Which calculation can be trusted to identify the Eg Raman line of PtSe₂? Three levels that hold the layers together put it 18 to 22 cm⁻¹ too low, and the one that hits it lets the layers drift apart. The measured lines come from "Temperature-dependent Raman spectroscopy and sensor applications of PtSe2 nanosheets synthesized by wet chemistry" (2019, doi:10.3762/bjnano.10.46).

| quantity, as the paper describes it | measured | unit | conditions | method | source |
| --- | --- | --- | --- | --- | --- |
| Raman mode: Eg (in-plane Se vibration) | ≈176 | cm⁻¹ | room temperature | Raman spectroscopy, 532 nm | this paper |
| Raman mode: A1g (out-of-plane Se vibration) | ≈205 | cm⁻¹ | room temperature | Raman spectroscopy, 532 nm | this paper |

The calculations, run with VASP 6.6.1, treat a perfect bulk crystal with static nuclei, relaxed at each level. LDA is the simple start and tends to overbind. PBE+D3(BJ) adds pairwise dispersion, rev-vdW-DF2 a nonlocal form of it. r2SCAN should describe bonds within a layer well but lacks long-range dispersion. Each phonon run took under an hour of CPU time; the processors differ, so the times give no ranking.

| quantity | unit | measured | LDA: value, miss | PBE+D3(BJ): value, miss | r2SCAN: value, miss | rev-vdW-DF2: value, miss |
| --- | --- | --- | --- | --- | --- | --- |
| Eg Raman mode (in-plane Se) | cm⁻¹ | ≈176 | 153.9, −22.1 | 155.5, −20.5 | 177.1, +1.1 | 157.9, −18.1 |
| A1g Raman mode (out-of-plane Se) | cm⁻¹ | ≈205 | 210.8, +5.8 | 206.9, +1.9 | 206.0, +1.0 | 199.8, −5.2 |
| CPU time of the runs behind the values | min |  | 5.4 (Xeon 8488C) | 13 (EPYC 7R13) | 58 (Xeon 8259CL) | 25 (Xeon 6975P) |

The settings come first. In the PBE+D3(BJ) run, IVDW = 12 adds the dispersion term and IBRION = 6 displaces the atoms. Eg is the degenerate pair in lines 5 and 6 of the frequency list, A1g is line 4.

Input:

```
=== INCAR.step1 ===
  ALGO = Fast
  EDIFF = 1E-8
  EDIFFG = -0.002
  ENCUT = 600
  GGA = PE
  IBRION = 2
  ISIF = 3
  ISMEAR = 0
  IVDW = 12
  KPAR = 2
  LASPH = T
  LCHARG = F
  LREAL = F
  LWAVE = F
  NELM = 80
  NSW = 40
  PREC = Accurate
  SIGMA = 0.03
=== INCAR.step2 ===
  ALGO = Fast
  EDIFF = 1E-8
  ENCUT = 600
  GGA = PE
  IBRION = 6
  ISIF = 2
  ISMEAR = 0
  IVDW = 12
  KPAR = 2
  LASPH = T
  LCHARG = F
  LREAL = F
  LWAVE = F
  NELM = 80
  NFREE = 2
  NSW = 1
  POTIM = 0.015
  PREC = Accurate
  SIGMA = 0.03
=== KPOINTS ===
k-points
0
Gamma
  9 9 5
=== POSCAR at the start ===
PtSe2
1.0
    3.7683257513      0.0000000000      0.0000000000
   -1.8841628756      3.2634658303      0.0000000000
   -0.0000000000     -0.0000000000      4.8198134677
  Pt              Se
     1     2
Direct
     0.0000000000000000    0.0000000000000000    0.0000000000000000
     0.3333333332999970    0.6666666667000030    0.2665143349454959
     0.6666666667000030    0.3333333332999970    0.7334856650545041
=== PAW datasets ===
Pt Se (PBE set)
[the cell comes from an earlier relaxation]
```

Launched with:

```
cp INCAR.step1 INCAR
mpirun -np 2 vasp_std > vasp.out
cp CONTCAR POSCAR
cp INCAR.step2 INCAR
mpirun -np 2 vasp_std > vasp.out
```

Printed output ([...] marks what is left out):

```
--- OSZICAR ---
[last line of the first step]
   4 F= -.15665493E+02 E0= -.15665094E+02  d E =-.151012E-05
--- OUTCAR ---
 Subroutine INISYM returns: Found 12 space group operations
 Found     50 irreducible k-points:
[...]
   1 f  =    6.494129 THz    40.803814 2PiTHz  216.620815 cm-1    26.857546 meV
   2 f  =    6.335925 THz    39.809791 2PiTHz  211.343712 cm-1    26.203269 meV
   3 f  =    6.335925 THz    39.809791 2PiTHz  211.343712 cm-1    26.203269 meV
   4 f  =    6.203703 THz    38.979016 2PiTHz  206.933261 cm-1    25.656443 meV
   5 f  =    4.662386 THz    29.294636 2PiTHz  155.520462 cm-1    19.282071 meV
   6 f  =    4.662386 THz    29.294636 2PiTHz  155.520462 cm-1    19.282071 meV
   7 f/i=    0.001824 THz     0.011460 2PiTHz    0.060837 cm-1     0.007543 meV
   8 f/i=    0.001824 THz     0.011460 2PiTHz    0.060837 cm-1     0.007543 meV
   9 f/i=    0.002342 THz     0.014716 2PiTHz    0.078126 cm-1     0.009686 meV
```

Time: 6.8 min of wall time (13 min of CPU time) on 2 MPI ranks of AMD EPYC 7R13 (Zen 3), shared host; peak memory 0.48 GiB.

The crystal is metallic at LDA, PBE+D3(BJ) and rev-vdW-DF2, in line with the paper's description of bulk PtSe₂ as a semimetal, yet the 9 × 9 × 5 mesh and 0.03 eV smearing were chosen for a semiconductor. These are the three levels that miss Eg. The resulting error has unknown sign and size; Eg recomputed on denser meshes would reveal it.

The r2SCAN input drops the dispersion term, and its starting cell shows the consequence in the third lattice vector.

The input, as changes against the previous one (- removed, + added):

```diff
-INCAR.step1: ALGO = Fast
+INCAR.step1: ALGO = Normal
-INCAR.step1: GGA = PE
-INCAR.step1: IVDW = 12
+INCAR.step1: LMIXTAU = T
+INCAR.step1: METAGGA = R2SCAN
-INCAR.step2: ALGO = Fast
+INCAR.step2: ALGO = Normal
-INCAR.step2: GGA = PE
-INCAR.step2: IVDW = 12
+INCAR.step2: LMIXTAU = T
+INCAR.step2: METAGGA = R2SCAN
-POSCAR: 3.76833 0.00000 0.00000
-POSCAR: -1.88416 3.26347 0.00000
-POSCAR: -0.00000 -0.00000 4.81981
+POSCAR: 3.71882 0.00000 0.00000
+POSCAR: -1.85941 3.22059 -0.00000
+POSCAR: 0.00000 0.00000 5.81116
-POSCAR: 0.33333 0.66667 0.26651
-POSCAR: 0.66667 0.33333 0.73349
+POSCAR: 0.33333 0.66667 0.22562
+POSCAR: 0.66667 0.33333 0.77438
```

Launched with:

```
cp INCAR.step1 INCAR
mpirun -np 2 vasp_std > vasp.out
cp CONTCAR POSCAR
cp INCAR.step2 INCAR
mpirun -np 2 vasp_std > vasp.out
```

Printed output ([...] marks what is left out):

```
--- OSZICAR ---
[last line of the first step]
   1 F= -.81498561E+02 E0= -.81498561E+02  d E =-.814986E+02
--- OUTCAR ---
 Subroutine INISYM returns: Found 12 space group operations
 Found     50 irreducible k-points:
[...]
   1 f  =    6.893393 THz    43.312464 2PiTHz  229.938833 cm-1    28.508769 meV
   2 f  =    6.520617 THz    40.970248 2PiTHz  217.504387 cm-1    26.967095 meV
   3 f  =    6.520617 THz    40.970248 2PiTHz  217.504387 cm-1    26.967095 meV
   4 f  =    6.177053 THz    38.811570 2PiTHz  206.044316 cm-1    25.546228 meV
   5 f  =    5.309642 THz    33.361466 2PiTHz  177.110600 cm-1    21.958906 meV
   6 f  =    5.309642 THz    33.361466 2PiTHz  177.110600 cm-1    21.958906 meV
   7 f/i=    0.000115 THz     0.000721 2PiTHz    0.003830 cm-1     0.000475 meV
   8 f/i=    0.000859 THz     0.005398 2PiTHz    0.028659 cm-1     0.003553 meV
   9 f/i=    0.000859 THz     0.005398 2PiTHz    0.028659 cm-1     0.003553 meV
```

Time: 29 min of wall time (58 min of CPU time) on 2 MPI ranks of Intel Xeon Platinum 8259CL at 2.50GHz (Skylake/Cascade Lake), shared host; peak memory 0.56 GiB.

The layers repeat every 5.81 Å here, whereas the paper's (001) reflection implies about 5.09 Å, and the crystal is no semimetal but has a gap of 0.75 eV on the mesh. The relaxation began at 5.06 Å and drifted through 5.78 Å to this spacing. The excess is larger than r2SCAN is recalled to give, so the run may have passed a tighter minimum and settled in a second, loosely bound one; the small pressure left cannot rule this out, since any minimum would show it. Either way, the Eg agreement belongs to the wrong crystal and is not earned.

The other cells err the opposite way: 4.76 Å in LDA, 4.82 Å in PBE+D3(BJ) and 4.98 Å in rev-vdW-DF2, all too short, and in LDA and PBE+D3(BJ) by more than thermal expansion is likely to explain. Eg rises with layer distance across all four levels, which suggests that close contact between layers softens it, though the functional changes along with the spacing. But rev-vdW-DF2 is only about 2 % short and still misses by 18.1 cm⁻¹, so compression alone looks insufficient. Its layers are also stretched sideways, with an in-plane lattice constant of 3.78 Å against 3.72 Å in the start cell, and that should lower Eg somewhat too. LDA (3.74 Å) and PBE+D3(BJ) (3.77 Å) are stretched as well, while r2SCAN alone keeps 3.72 Å, so the in-plane cell may have a share in its agreement. Phonons at an experimental cell, on the present mesh and then on a denser one, would separate the faults of the cell from those of the mesh. Spin-orbit coupling is also absent; its direct effect on these modes is probably small, but it could alter the band overlap.

Plain PBE phonons did not finish in time. No level has linear-response data, which is harmless here because neither Raman mode carries a dipole.

The experiment offers no easy escape, although its peak positions are given only approximately and without errors. The paper's temperature coefficients, extended linearly to 0 K, would raise Eg by about 4 cm⁻¹ and A1g by about 2 cm⁻¹, which widens the Eg misses of the three bound crystals. Heating by the 25 mW laser would also have lowered the measured lines. A constant calibration offset cancels in the splitting between the modes, which is about 29 cm⁻¹ measured, but 56.9 in LDA, 51.4 in PBE+D3(BJ), 41.9 in rev-vdW-DF2 and 28.9 in r2SCAN. Nor is the sample thin enough to excuse a bulk model: the paper calls it few-layer, but 47 nm is roughly ninety layers.

The two modes thus test different things. A1g stays within 6 cm⁻¹ of the room-temperature line whether the layers are squeezed together or pushed apart, so its agreement says little about the stacking. Eg, the sideways motion of the selenium planes, seems to feel the neighbouring layer and the electrons shared with it, and there no level yet has both the spacing and the frequency right.
